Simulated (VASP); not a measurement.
# PW: cell size against the level of theory, part 2 of 2

How close do the usual functionals, with and without dispersion, come to the cell of PW? The start is a cell from a database of measured crystal structures.

VASP 6.6.1, plane waves and PAW; the level of theory is named at each step.

Still holding for the runs below: The k-mesh is coarse for a metal.

So far. Step 4 (Relaxation with r2SCAN): It ends at 14.49 Å³/atom, +0.7 % from the start, with -0.04 GPa left. The conventional cell has a = 5.730, b = 3.268 and c = 6.187 Å. Step 5 (Relaxation with r2SCAN + rVV10): It ends at 14.42 Å³/atom, +0.2 % from the start, with 0.03 GPa left. The conventional cell has a = 5.718, b = 3.260 and c = 6.187 Å. Against plain r2SCAN, the dispersion term moves a by -0.2 %, b by -0.3 % and c by +0.0 %.

## 6. Relaxation with r2SCAN + D4 (continued)

It ends at 14.35 Å³/atom, -0.3 % from the start, with 0.01 GPa left. The conventional cell has a = 5.709, b = 3.254 and c = 6.181 Å. Against plain r2SCAN, the dispersion term moves a by -0.4 %, b by -0.4 % and c by -0.1 %.

## 7. Relaxation with BLYP + D3(BJ)

This step: BLYP with D3(BJ); plane waves and PAW (P, W) (VASP 6.6.1).

BLYP comes from molecular chemistry and underbinds dense solids. D3 with Becke-Johnson damping keeps a finite attraction at short range.

Input file INCAR:

```
SYSTEM = PW
PREC = Accurate
ENCUT = 520
EDIFF = 1E-06
NELM = 100
ISMEAR = -1
SIGMA = 0.05
LREAL = .FALSE.
ALGO = Normal
GGA = B5
ALDAX = 1
AGGAX = 1
AGGAC = 1
ALDAC = 0
IVDW = 12
VDW_S6 = 1
VDW_S8 = 2.6996
VDW_A1 = 0.4298
VDW_A2 = 4.2359
NBANDS = 30
LASPH = .TRUE.
LORBIT = 11
LWAVE = .FALSE.
LCHARG = .FALSE.
KPAR = 8
IBRION = 2
NSW = 60
ISIF = 3
EDIFFG = -0.01
```

Input file POSCAR:

```
PW
1.0
    5.7170000000      0.0000000000      0.0000000000
    0.0000000000      3.2380000000      0.0000000000
    0.0000000000      0.0000000000      6.2190000000
P W
4 4
Direct
    0.8000000000      0.7500000000      0.6200000000
    0.2000000000      0.2500000000      0.3800000000
    0.7000000000      0.2500000000      0.1200000000
    0.3000000000      0.7500000000      0.8800000000
    0.0000000000      0.7500000000      0.1750000000
    0.0000000000      0.2500000000      0.8250000000
    0.5000000000      0.2500000000      0.6750000000
    0.5000000000      0.7500000000      0.3250000000
```

Input file KPOINTS:

```
Automatic mesh
0
Gamma
4 6 3
0 0 0
```

The projector-augmented-wave data sets are P and W (PBE family, release 64).

Command:

```console
$ mpirun -np 8 vasp_std
```

Run time: 8.9 min. Hardware: 8 MPI ranks of AMD EPYC 7R43, shared host; peak memory 2.3 GiB.

It ends at 14.49 Å³/atom, +0.7 % from the start, with -0.05 GPa left. The conventional cell has a = 5.752, b = 3.266 and c = 6.169 Å.

## 8. Relaxation with vdW-DF-cx

This step: vdW-DF-cx; plane waves and PAW (P, W) (VASP 6.6.1).

vdW-DF-cx takes its exchange from the same plasmon model as its correlation.

Input file INCAR:

```
SYSTEM = PW
PREC = Accurate
ENCUT = 520
EDIFF = 1E-06
NELM = 100
ISMEAR = -1
SIGMA = 0.05
LREAL = .FALSE.
ALGO = Normal
GGA = CX
AGGAC = 0
LUSE_VDW = .TRUE.
LASPH = .TRUE.
NBANDS = 30
LORBIT = 11
LWAVE = .FALSE.
LCHARG = .FALSE.
KPAR = 8
IBRION = 2
NSW = 60
ISIF = 3
EDIFFG = -0.01
```

POSCAR is that of step 7.

KPOINTS is that of step 7.

Command:

```console
$ mpirun -np 8 vasp_std
```

It took 18 min on 8 MPI ranks; peak memory 4.3 GiB; 2.3 h of CPU time.

It ends at 14.44 Å³/atom, +0.4 % from the start, with 0.03 GPa left. The conventional cell has a = 5.726, b = 3.248 and c = 6.213 Å.

## 9. The cells as a table

This step: relaxed cells at several levels; plane waves and PAW (VASP 6.6.1).

This step runs nothing: it gathers the runs above.

Lengths are those of the conventional cell; cost is the wall time of each run, as given at its step, times its ranks, without the set-up around it. Results by level, by row:

```
         level  volume (Å³/atom)  change from the start (%)  a (Å)  b (Å)  c (Å)  cost (core minutes)
           LDA             14.17                       -1.5  5.681  3.225  6.187                   24
        PBEsol             14.26                       -0.9  5.686   3.23   6.21                 23.3
        r2SCAN             14.49                        0.7   5.73  3.268  6.187                 90.3
r2SCAN + rVV10             14.42                        0.2  5.718   3.26  6.187                  226
   r2SCAN + D4             14.35                       -0.3  5.709  3.254  6.181                  115
 BLYP + D3(BJ)             14.49                        0.7  5.752  3.266  6.169                 70.9
     vdW-DF-cx             14.44                        0.4  5.726  3.248  6.213                  141
```

## 10. Outcome

* volume, LDA: 14.17 Å³/atom
* volume, PBEsol: 14.26 Å³/atom
* volume, r2SCAN: 14.49 Å³/atom
* volume, r2SCAN + rVV10: 14.42 Å³/atom
* volume, r2SCAN + D4: 14.35 Å³/atom
* volume, BLYP + D3(BJ): 14.49 Å³/atom
* volume, vdW-DF-cx: 14.44 Å³/atom

In words: For PW the levels give volumes between 14.17 Å³/atom (LDA) and 14.49 Å³/atom (BLYP + D3(BJ)), a spread of 2.2 %, while the cost of the finished runs spans a factor of 9.7. Within 1 % of experiment on every length: LDA, PBEsol, r2SCAN, r2SCAN + rVV10, r2SCAN + D4, BLYP + D3(BJ) and vdW-DF-cx. The nearest, vdW-DF-cx, took 6.0 times the core time of PBEsol and lowers the largest miss from 0.63 to 0.15 %. Thermal and zero-point expansion, often some tenths of a per cent in length, bear on this order: with the measured lengths lowered by an assumed 0.4 % the nearest becomes LDA. The costs hold the number of ionic steps as well as the price of the functional. Adding rVV10 to r2SCAN changes the volume by -0.5 % (a by -0.2 %, b by -0.3 % and c by +0.0 %). Adding D4 to r2SCAN changes the volume by -0.9 % (a by -0.4 %, b by -0.4 % and c by -0.1 %). Within 0.02 Å all end in space group Pnma; the runs can't lower the symmetry of the start. The k-sampling is coarse for a metal, so the Fermi level, pressures and the shape of the cell carry errors. Spin-orbit coupling is left out. Each is a single relaxation on the plane waves of the start cell, so larger changes of volume carry a basis-set error that was not tested here.

Comparison with the measured values:

```
              quantity  measured             LDA          PBEsol          r2SCAN  r2SCAN + rVV10     r2SCAN + D4   BLYP + D3(BJ)       vdW-DF-cx
lattice constant a (Å)     5.722  5.681 (-0.7 %)  5.686 (-0.6 %)  5.730 (+0.1 %)  5.718 (-0.1 %)  5.709 (-0.2 %)  5.752 (+0.5 %)  5.726 (+0.1 %)
lattice constant b (Å)     3.243  3.225 (-0.6 %)  3.230 (-0.4 %)  3.268 (+0.8 %)  3.260 (+0.5 %)  3.254 (+0.3 %)  3.266 (+0.7 %)  3.248 (+0.2 %)
lattice constant c (Å)     6.211  6.187 (-0.4 %)  6.210 (-0.0 %)  6.187 (-0.4 %)  6.187 (-0.4 %)  6.181 (-0.5 %)  6.169 (-0.7 %)  6.213 (+0.0 %)
```

Measured values from arxiv:2009.07849 (2020).

How well it matches: For the lattice constant a, of the levels listed nearest comes vdW-DF-cx (+0.1 %, good agreement) and farthest LDA (-0.7 %, fair agreement). For the lattice constant b, of the levels listed nearest comes vdW-DF-cx (+0.2 %, good agreement) and farthest r2SCAN (+0.8 %, fair agreement). For the lattice constant c, of the levels listed nearest comes PBEsol (-0.0 %, good agreement) and farthest BLYP + D3(BJ) (-0.7 %, good agreement). The grades are ours: good and fair within 0.7 and 1.5 % for the lattice constant a, 0.7 and 1.5 % for the lattice constant b and 0.8 and 2 % for the lattice constant c. Zero-point motion and thermal expansion (measured at up to 300 K) are not in the computed lattice constants.

[Lines on the potential files, build, host, timing and source positions are cut from VASP's logs without a mark.]

[Logs are printed without paths, hosts, clocks, repeated set-up lines and the standing remarks that a program may print on its own settings, such as how far it seeks lower states.]

[Hosts, paths, dates, database ids (printed as entryN), source tags and the programs' standing remarks are cut or masked in the printed files.]

[A measured line is paired with the nearest computed mode of its activity, which favours agreement.]

[In band tables of VASP the shares of atoms and orbitals are scaled to a sum of 1 inside the atoms' spheres.]
